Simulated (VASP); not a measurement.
# HCl in VASP: a series of runs

The runs below take HCl through single point, with PBEsol.

Program: VASP 6.6.1. These are calculated values, not measurements. Logs are shortened: lines on timing, memory, paths and dates and some standing lists are left out, and cuts for length are marked.

### 1 The cell of the first run

Symmetry: I4mm, No. 107, tetragonal system. The conventional cell has a = 2.986 Å, b = 2.986 Å, c = 4.253 Å, α = 90.00°, β = 90.00°, γ = 90.00°. Within 1.7 Å of H (site symmetry 4mm) lie 1 Cl at 1.31 Å. Within 1.7 Å of Cl (site symmetry 4mm) lie 1 H at 1.31 Å.

### 2 Single point, PBEsol

INCAR

```
SYSTEM = HCl
ALGO = Normal
EDIFF = 1E-6
ENCUT = 500
GGA = PS
GGA_COMPAT = .FALSE.
ISIF = 2
ISMEAR = 0
LASPH = .TRUE.
LCHARG = .TRUE.
LELF = .TRUE.
LREAL = .FALSE.
LVHAR = .TRUE.
LWAVE = .FALSE.
NBANDS = 11
NELM = 120
PREC = Accurate
SIGMA = 0.01
```

KPOINTS

```
k-points
0
G
  8 8 8
  0 0 0
```

POSCAR

```
HCl
1.0
   -1.4928609765      1.4928609674      2.1267143984
    1.4928609765     -1.4928609674      2.1267143984
    1.4928609765      1.4928609674     -2.1267143984
H Cl
1 1
Direct
    0.6803082127      0.6803082127      0.0000000000
    0.9876917873      0.9876917873      0.0000000000
```

Potentials or basis: VASP PAW PBE potentials, release 64 (H, Cl).

Run with:

```sh
$ cat potpaw_PBE.64/H/POTCAR potpaw_PBE.64/Cl/POTCAR > POTCAR
$ mpirun -np 1 vasp_std > vasp.out
```

OUTCAR:

```text
SYSTEM = HCl
   EDIFF = 1E-6
   ENCUT = 500
   GGA = PS
   ISIF = 2
   ISMEAR = 0
   LASPH = .TRUE.
   LREAL = .FALSE.
   NELM = 120
   PREC = Accurate

 ion  position               nearest neighbor table
   1  0.680  0.680  0.000-   2 1.31
   2  0.988  0.988  0.000-   1 1.31

  LATTYP: Found a body centered tetragonal cell.
 ALAT       =     2.9857219530
 C/A-ratio  =     1.4245897186

  Lattice vectors:

 A1 = (  -1.4928609765,   1.4928609674,   2.1267143984)
 A2 = (   1.4928609765,  -1.4928609674,   2.1267143984)
 A3 = (   1.4928609765,   1.4928609674,  -2.1267143984)

Analysis of symmetry for initial positions (statically):
=====================================================================
 Subroutine PRICEL returns:
 Original cell was already a primitive cell.

 Routine SETGRP: Setting up the symmetry group for a
 body centered tetragonal supercell.

 Subroutine GETGRP returns: Found  8 space group operations
 (whereof  8 operations were pure point group operations)
 out of a pool of 16 trial point group operations.

The static configuration has the point symmetry C_4v.

Analysis of symmetry for dynamics (positions and initial velocities):
=====================================================================
 Subroutine PRICEL returns:
 Original cell was already a primitive cell.

 Routine SETGRP: Setting up the symmetry group for a
 body centered tetragonal supercell.

 Subroutine GETGRP returns: Found  8 space group operations
 (whereof  8 operations were pure point group operations)
 out of a pool of 16 trial point group operations.

The dynamic configuration has the point symmetry C_4v.

 Subroutine INISYM returns: Found  8 space group operations
 (whereof  8 operations are pure point group operations),
 and found     1 'primitive' translations

----------------------------------------------------------------------------------------

                                     Primitive cell

  volume of cell :      18.9587

  direct lattice vectors                    reciprocal lattice vectors
    -1.492860977  1.492860967  2.126714398     0.000000000  0.334927372  0.235104441
     1.492860977 -1.492860967  2.126714398     0.334927370  0.000000000  0.235104441
     1.492860977  1.492860967 -2.126714398     0.334927370  0.334927372  0.000000000

  length of vectors
     2.996695162  2.996695162  2.996695162     0.409207090  0.409207088  0.473658830

  position of ions in fractional coordinates (direct lattice)
     0.680308213  0.680308213  0.000000000
     0.987691787  0.987691787  0.000000000

  ion indices of the primitive-cell ions
   primitive index   ion index
                 1           1
                 2           2

----------------------------------------------------------------------------------------

 KPOINTS: k-points

Automatic generation of k-mesh.
 Grid dimensions read from file:
 generate k-points for:    8    8    8

 Generating k-lattice:

  Cartesian coordinates                     Fractional coordinates (reciprocal lattice)
     0.000000000  0.041865921  0.029388055     0.125000000  0.000000000  0.000000000
     0.041865921  0.000000000  0.029388055     0.000000000  0.125000000  0.000000000
     0.041865921  0.041865921  0.000000000     0.000000000  0.000000000  0.125000000

  Length of vectors
     0.051150886  0.051150886  0.059207354

  Shift w.r.t. Gamma in fractional coordinates (k-lattice)
     0.000000000  0.000000000  0.000000000

 Subroutine IBZKPT returns following result:
 ===========================================

 Found     59 irreducible k-points:

 Following reciprocal coordinates:
            Coordinates               Weight
  0.000000  0.000000  0.000000      1.000000
  0.125000  0.000000 -0.000000      8.000000
  0.250000  0.000000 -0.000000      8.000000
  0.375000  0.000000  0.000000      8.000000
  0.500000  0.000000 -0.000000      4.000000
  0.125000  0.125000  0.000000      8.000000
[... 16 lines left out ...]
  0.250000  0.125000  0.125000     16.000000
  0.375000  0.125000  0.125000      8.000000
 [... further k-points ...]
   k-points           NKPTS =     59   k-points in BZ     NKDIM =     59   number of bands    NBANDS=     11
   number of dos      NEDOS =    301   number of ions     NIONS =      2
   total plane-waves  NPLWV =  13824
   dimension x,y,z NGX =    24 NGY =   24 NGZ =   24
   dimension x,y,z NGXF=    48 NGYF=   48 NGZF=   48
   ions per type =               1   1
   NGX,Y,Z   is equivalent  to a cutoff of  13.31, 13.31, 13.31 a.u.
   NGXF,Y,Z  is equivalent  to a cutoff of  26.63, 26.63, 26.63 a.u.
 SYSTEM =  HCl
   PREC   = accura    normal or accurate (medium, high low for compatibility)
   ISTART =      0    job   : 0-new  1-cont  2-samecut
   ICHARG =      2    charge: 1-file 2-atom 10-const
   ISPIN  =      1    spin polarized calculation?
   LNONCOLLINEAR =      F non collinear calculations
   LSORBIT =      F    spin-orbit coupling
   LASPH  =      T    aspherical Exc in radial PAW
   ENCUT  =  500.0 eV  36.75 Ry    6.06 a.u.   5.46  5.46  5.46*2*pi/ulx,y,z
   NELM   =    120;   NELMIN=  2; NELMDL= -5     # of ELM steps
   EDIFF  = 0.1E-05   stopping-criterion for ELM
   LREAL  =      F    real-space projection
   EDIFFG = 0.1E-04   stopping-criterion for IOM
   NSW    =      0    number of steps for IOM
   IBRION =     -1    ionic relax: 0-MD 1-quasi-New 2-CG
   NFREE  =      0    steps in history (QN), initial steepest desc. (CG)
   ISIF   =      2    stress and relaxation
   ISYM   =      2    0-nonsym 1-usesym 2-fastsym
   POTIM  = 0.5000    time-step for ionic-motion
   TEBEG  =    0.0;   TEEND  =   0.0 temperature during run
   PSTRESS=    0.0 pullay stress
   NELECT =       8.0000    total number of electrons
   NUPDOWN=      -1.0000    fix difference up-down
   EMIN   =  10.00;   EMAX   =-10.00  energy-range for DOS
   EFERMI =   0.00;   METHOD = LEGACY
   ISMEAR =     0;   SIGMA  =   0.01  broadening in eV -4-tet -1-fermi 0-gaus
   EFERMI_NEDOS =   21; number of points for ismear=-14 and -15
   IALGO  =     38    algorithm
   IMIX   =      4    mixing-type and parameters
     AMIX     =   0.40;   BMIX     =  1.00
     AMIX_MAG =   1.60;   BMIX_MAG =  1.00
  volume/ion in A,a.u.               =       9.48        63.97
  Fermi-wavevector in a.u.,A,eV,Ry     =   1.227917  2.320426 20.514580  1.507779
  Thomas-Fermi vector in A             =   2.362862
   LORBIT       =      0    0 simple, 1 ext, 2 COOP (PROOUT), +10 PAW based schemes
   GGA     = PS    functional components
   LHFCALC =     F    Hartree Fock is set to
   AEXX    =    0.0000 exact exchange contribution
   IVDW    =     0    specifies the selected vdW correction
   LEPSILON=     F    determine dielectric tensor
   LRPA    =     F    only Hartree local field effects (RPA)
 non-spin polarized calculation
 Gauss-broadening in eV      SIGMA  =   0.01
  energy-cutoff  :      500.00
  volume of cell :       18.96
 maximum number of plane-waves:       531
 NGX is ok and might be reduce to    24
   NGX = 11   NGY = 11   NGZ = 11

 number of electron       7.9999999 magnetization

 Free energy of the ion-electron system (eV)
  ---------------------------------------------------
  ext. energy  EPLUGINS =         0.00000000
  ---------------------------------------------------
  free energy    TOTEN  =        -5.29979156 eV

  energy without entropy =       -5.29979156  energy(sigma->0) =       -5.29979156

 E-fermi :   5.5097     XC(G=0): -10.9319

 val. band max:        5.3845547320   @ k =   0.0000   0.0000   0.0000
 cond. band min:       6.7345334395   @ k =   0.5000   0.5000   0.5000
 fundamental gap:      1.3499787075
 Fermi energy:         5.5097125630

 k-point     1 :       0.0000    0.0000    0.0000
  band No.  band energies     occupation
      1     -13.0729      2.00000
      2       2.1126      2.00000
      3       5.3846      2.00000
      4       5.3846      2.00000
      5      11.0492      0.00000
      6      16.7190      0.00000
      7      16.7190      0.00000
      8      17.9463      0.00000
      9      18.0913      0.00000
     10      22.2204      0.00000
     11      23.9988      0.00000

 k-point     2 :       0.1250    0.0000   -0.0000
  band No.  band energies     occupation
      1     -12.8132      2.00000
      2       1.4990      2.00000
      3       4.5586      2.00000
      4       5.2422      2.00000
      5      11.7388      0.00000
      6      16.2660      0.00000
      7      17.1134      0.00000
      8      17.4523      0.00000
      9      18.4703      0.00000
     10      21.3321      0.00000
     11      24.5505      0.00000

 k-point     3 :       0.2500    0.0000   -0.0000
  band No.  band energies     occupation
      1     -12.0908      2.00000
      2      -0.3592      2.00000
      3       3.6615      2.00000
      4       4.9342      2.00000
      5      12.0570      0.00000
      6      15.1000      0.00000
      7      17.2850      0.00000
      8      17.7599      0.00000
      9      20.1715      0.00000
     10      21.3255      0.00000
     11      23.3654      0.00000

 k-point     4 :       0.3750    0.0000    0.0000
  band No.  band energies     occupation
      1     -11.1478      2.00000
      2      -2.4308      2.00000
      3       3.2590      2.00000
      4       4.6666      2.00000
      5      11.6919      0.00000
      6      14.0934      0.00000
      7      16.6138      0.00000
      8      18.4262      0.00000
      9      22.5521      0.00000
     10      23.5470      0.00000
     11      23.9843      0.00000
[... 239 lines left out ...]
 k-point    22 :       0.1250    0.1250    0.1250
  band No.  band energies     occupation
      1     -11.5218      2.00000
      2      -0.6804      2.00000
      3       3.0524      2.00000
      4       3.2839      2.00000
      5      11.5719      0.00000
      6      14.6583      0.00000
      7      16.5430      0.00000
      8      18.9117      0.00000
      9      20.8520      0.00000
     10      23.7546      0.00000
     11      27.0768      0.00000

 k-point    23 :       0.2500    0.1250    0.1250
  band No.  band energies     occupation
      1     -10.7045      2.00000
      2      -1.9922      2.00000
      3       2.3330      2.00000
      4       2.6820      2.00000
      5      11.5206      0.00000
      6      14.9758      0.00000
      7      15.9926      0.00000
      8      18.8734      0.00000
      9      22.6485      0.00000
     10      25.6596      0.00000
     11      28.5806      0.00000

 k-point    24 :       0.3750    0.1250    0.1250
  band No.  band energies     occupation
      1     -10.2837      2.00000
      2      -2.6422      2.00000
      3       2.0993      2.00000
      4       2.4249      2.00000
      5      11.5184      0.00000
      6      14.5310      0.00000
      7      16.6982      0.00000
      8      18.9770      0.00000
      9      23.4103      0.00000
     10      25.4090      0.00000
     11      29.5441      0.00000

 [... further k-points ...]
[... 5 lines left out ...]
  --------------------------------------------------------------------------------------
  -------------------------------------------------------------------------------------
  Total        3.7616976      3.7616975      3.6472606      0.0000000      0.0000000      0.0000000
  in kB      317.8970997    317.8970958    308.2261545      0.0000000      0.0000000      0.0000000
  external PRESSURE =     314.6734500 kB  Pullay stress =       0.0000000 kB

 VOLUME and BASIS-vectors are now :
 -----------------------------------------------------------------------------
  energy-cutoff  :      500.00
  volume of cell :       18.96
      direct lattice vectors                 reciprocal lattice vectors
    -1.492860977  1.492860967  2.126714398     0.000000000  0.334927372  0.235104441
     1.492860977 -1.492860967  2.126714398     0.334927370  0.000000000  0.235104441
     1.492860977  1.492860967 -2.126714398     0.334927370  0.334927372  0.000000000

 POSITION                                       TOTAL-FORCE (eV/Angst)
 -----------------------------------------------------------------------------------
      0.00000      0.00000      2.89364         0.000000      0.000000      0.095346
      0.00000      0.00000      4.20108        -0.000000     -0.000000     -0.095346
 -----------------------------------------------------------------------------------
    total drift:                               -0.000001     -0.000001     -0.000036

  FREE ENERGIE OF THE ION-ELECTRON SYSTEM (eV)
  ---------------------------------------------------
  free  energy   TOTEN  =        -5.2997915591 eV

  energy  without entropy=       -5.2997915591  energy(sigma->0) =       -5.29979156
```

It took 7.1 s on 1 thread of Intel Xeon 8481C, shared host; peak memory 0.14 GiB.

What came out:

```
Free energy            : -5.2998 eV
Pressure               : 31.5 GPa
Largest force          : 0.095 eV/Å
Band gap on the k mesh : 1.35 eV (least direct gap 3.92 eV)
```

Forces in eV/Å, atoms in the order of the input:
```
H    0.000  0.000  0.095
Cl   0.000  0.000 -0.095
```

Stress tensor (GPa, compression positive):
```
31.79  0.00  0.00
 0.00 31.79  0.00
 0.00  0.00 30.82
```

Levels at points of the mesh, in eV from the valence-band top:
```
           k point  band 1  band 2  band 3  band 4  band 5  band 6  band 7  band 8  band 9
(0.00, 0.00, 0.00)  -18.46   -3.27    0.00    0.00    5.66   11.33   11.33   12.56   12.71
(0.50, 0.00, 0.00)  -16.02   -8.76   -2.24   -0.82    6.11    8.35   10.90   13.06   18.96
(0.50, 0.50, 0.00)  -15.36   -6.30   -5.81   -2.39    2.48    6.16   16.38   19.59   21.04
(0.50, 0.50, 0.50)  -14.87   -9.33   -2.57   -2.57    1.35    7.07   18.66   20.63   20.92
```

Caveat: the cell stands under pressure; this functional lacks dispersion, which holds the molecules together, so the pressure and a relaxed volume are unreliable; the PAW data sets were made with another functional, which shifts forces and pressure a little.

### 3 Single point, PBEsol

INCAR

```
PREC     = Accurate       # precision mode
ENCUT    = 500            # plane-wave cutoff, eV
EDIFF    = 1E-6           # SCF threshold, eV
ISMEAR   = 0              # smearing method
SIGMA    = 0.02           # smearing width, eV
LREAL    = F              # projectors in reciprocal space
LASPH    = T              # aspherical terms in the spheres
NELM     = 120            # most SCF steps
ALGO     = Normal         # electronic algorithm
ISIF     = 2              # what is computed and relaxed
LWAVE    = F              # write WAVECAR
LCHARG   = F              # write CHGCAR
GGA      = PS             # functional
NBANDS   = 16             # bands
GGA_COMPAT= F
```

KPOINTS

```
regular mesh
0
Gamma
  6 6 4
```

POSCAR

```
HCl
1.0
    3.8502389381      0.0000000000      0.0000000000
    0.0000000000      3.8624104421      0.0000000000
    0.0000000000      0.0000000000      5.3200103153
H Cl
2 2
Direct
    0.0000000000      0.0000000000      0.7118286468
    0.5000000000      0.5000000000      0.2118286468
    0.0000000000      0.0000000000      0.9561713532
    0.5000000000      0.5000000000      0.4561713532
```

Potentials or basis: VASP PAW PBE potentials, release 64 (H, Cl).

Run with:

```sh
$ cat potpaw_PBE.64/H/POTCAR potpaw_PBE.64/Cl/POTCAR > POTCAR
$ mpirun -np 1 vasp_std > vasp.out
```

It took 31 s on 1 thread of Intel Xeon (Emerald Rapids), shared host; peak memory 0.2 GiB.

Results (log left out):

| Item | Value |
| --- | --- |
| Free energy | -12.4485 eV |
| Pressure | -0.2 GPa |
| Largest force | 0.097 eV/Å |
| Band gap on the k mesh | 5.06 eV |

Forces in eV/Å, atoms in the order of the input:
```
H    0.000  0.000  0.097
H    0.000  0.000  0.097
Cl   0.000  0.000 -0.097
Cl   0.000  0.000 -0.097
```

Stress tensor (GPa, compression positive):
```
 0.04  0.00  0.00
 0.00  0.01  0.00
 0.00  0.00 -0.61
```

Levels at points of the mesh, in eV from the valence-band top:
```
           k point  band 5  band 6  band 7  band 8  band 9  band 10  band 11  band 12
(0.00, 0.00, 0.00)   -0.75   -0.73   -0.01    0.00    5.06     5.56     9.67    10.37
(0.50, 0.00, 0.00)   -1.45   -1.45   -0.29   -0.29    6.85     6.85     9.92     9.92
(0.00, 0.50, 0.00)   -1.45   -1.45   -0.28   -0.28    6.85     6.85     9.93     9.93
(0.50, 0.50, 0.00)   -1.81   -1.81   -0.55   -0.55    5.89     5.89     9.00     9.00
(0.00, 0.00, 0.50)   -0.40   -0.40   -0.39   -0.39    7.09     7.09     8.42     8.42
(0.50, 0.00, 0.50)   -1.12   -1.12   -0.28   -0.28    7.12     7.12     9.07     9.07
(0.00, 0.50, 0.50)   -1.11   -1.11   -0.27   -0.27    7.12     7.12     9.08     9.08
(0.50, 0.50, 0.50)   -1.25   -1.25   -1.24   -1.24    7.41     7.41     9.88     9.88
```

Caveat: this functional lacks dispersion, which holds the molecules together, so the pressure and a relaxed volume are unreliable; the PAW data sets were made with another functional, which shifts forces and pressure a little. A k mesh can miss the band edges.

### 4 Single point, PBEsol

This run uses another cell than the first one, of 8.86 Å³/atom.

INCAR

```
PREC = Accurate ; ENCUT = 500
EDIFF = 1E-6 ; ISMEAR = 0
SIGMA = 0.01 ; LREAL = False
LASPH = True ; NELM = 120
ALGO = Normal ; ISIF = 2
LWAVE = False ; LCHARG = False
GGA = PS ; NBANDS = 11
GGA_COMPAT = False
```

KPOINTS

```
regular mesh
0
Gamma
  8 8 8
```

POSCAR

```
HCl
1.0
   -1.4582531968      1.4582532470      2.0826404211
    1.4582531968     -1.4582532470      2.0826404211
    1.4582531968      1.4582532470     -2.0826404211
H Cl
1 1
Direct
    0.6770682006      0.6770682006      0.0000000000
    0.9909317994      0.9909317994      0.0000000000
```

Run with:

```sh
$ cat potpaw_PBE.64/H/POTCAR potpaw_PBE.64/Cl/POTCAR > POTCAR
$ mpirun -np 1 vasp_std > vasp.out
```

Run time: 9.9 s. Hardware: 1 thread of Intel Xeon 8481C, shared host; peak memory 0.13 GiB.

The run converged. Its results:

| Property | Result |
| --- | --- |
| Free energy | -5.0140 eV |
| Pressure | 41.4 GPa |
| Largest force | 0.095 eV/Å |
| Band gap on the k mesh | 0.77 eV (least direct gap 3.62 eV) |

Forces on the atoms (eV/Å):
```
H    0.000  0.000  0.095
Cl   0.000  0.000 -0.095
```

Stress tensor (GPa, compression positive):
```
41.77  0.00  0.00
 0.00 41.77  0.00
 0.00  0.00 40.72
```

Levels at points of the mesh, in eV from the valence-band top:
```
           k point  band 1  band 2  band 3  band 4  band 5  band 6  band 7  band 8
(0.00, 0.00, 0.00)  -19.20   -3.21    0.00    0.00    5.84   11.19   11.19   12.37
(0.50, 0.00, 0.00)  -16.40   -9.48   -2.33   -0.90    5.95    8.23   10.69   13.01
(0.50, 0.50, 0.00)  -15.62   -6.97   -6.06   -2.70    1.99    5.72   16.81   20.48
(0.50, 0.50, 0.50)  -15.07   -9.97   -2.85   -2.85    0.77    6.64   19.51   20.94
```

Caveat: the cell stands under pressure; semilocal functionals underestimate gaps, and a narrow one can read as zero; this functional lacks dispersion, which holds the molecules together, so the pressure and a relaxed volume are unreliable; the PAW data sets were made with another functional, which shifts forces and pressure a little.

(Part 1 of 2 ends here.)
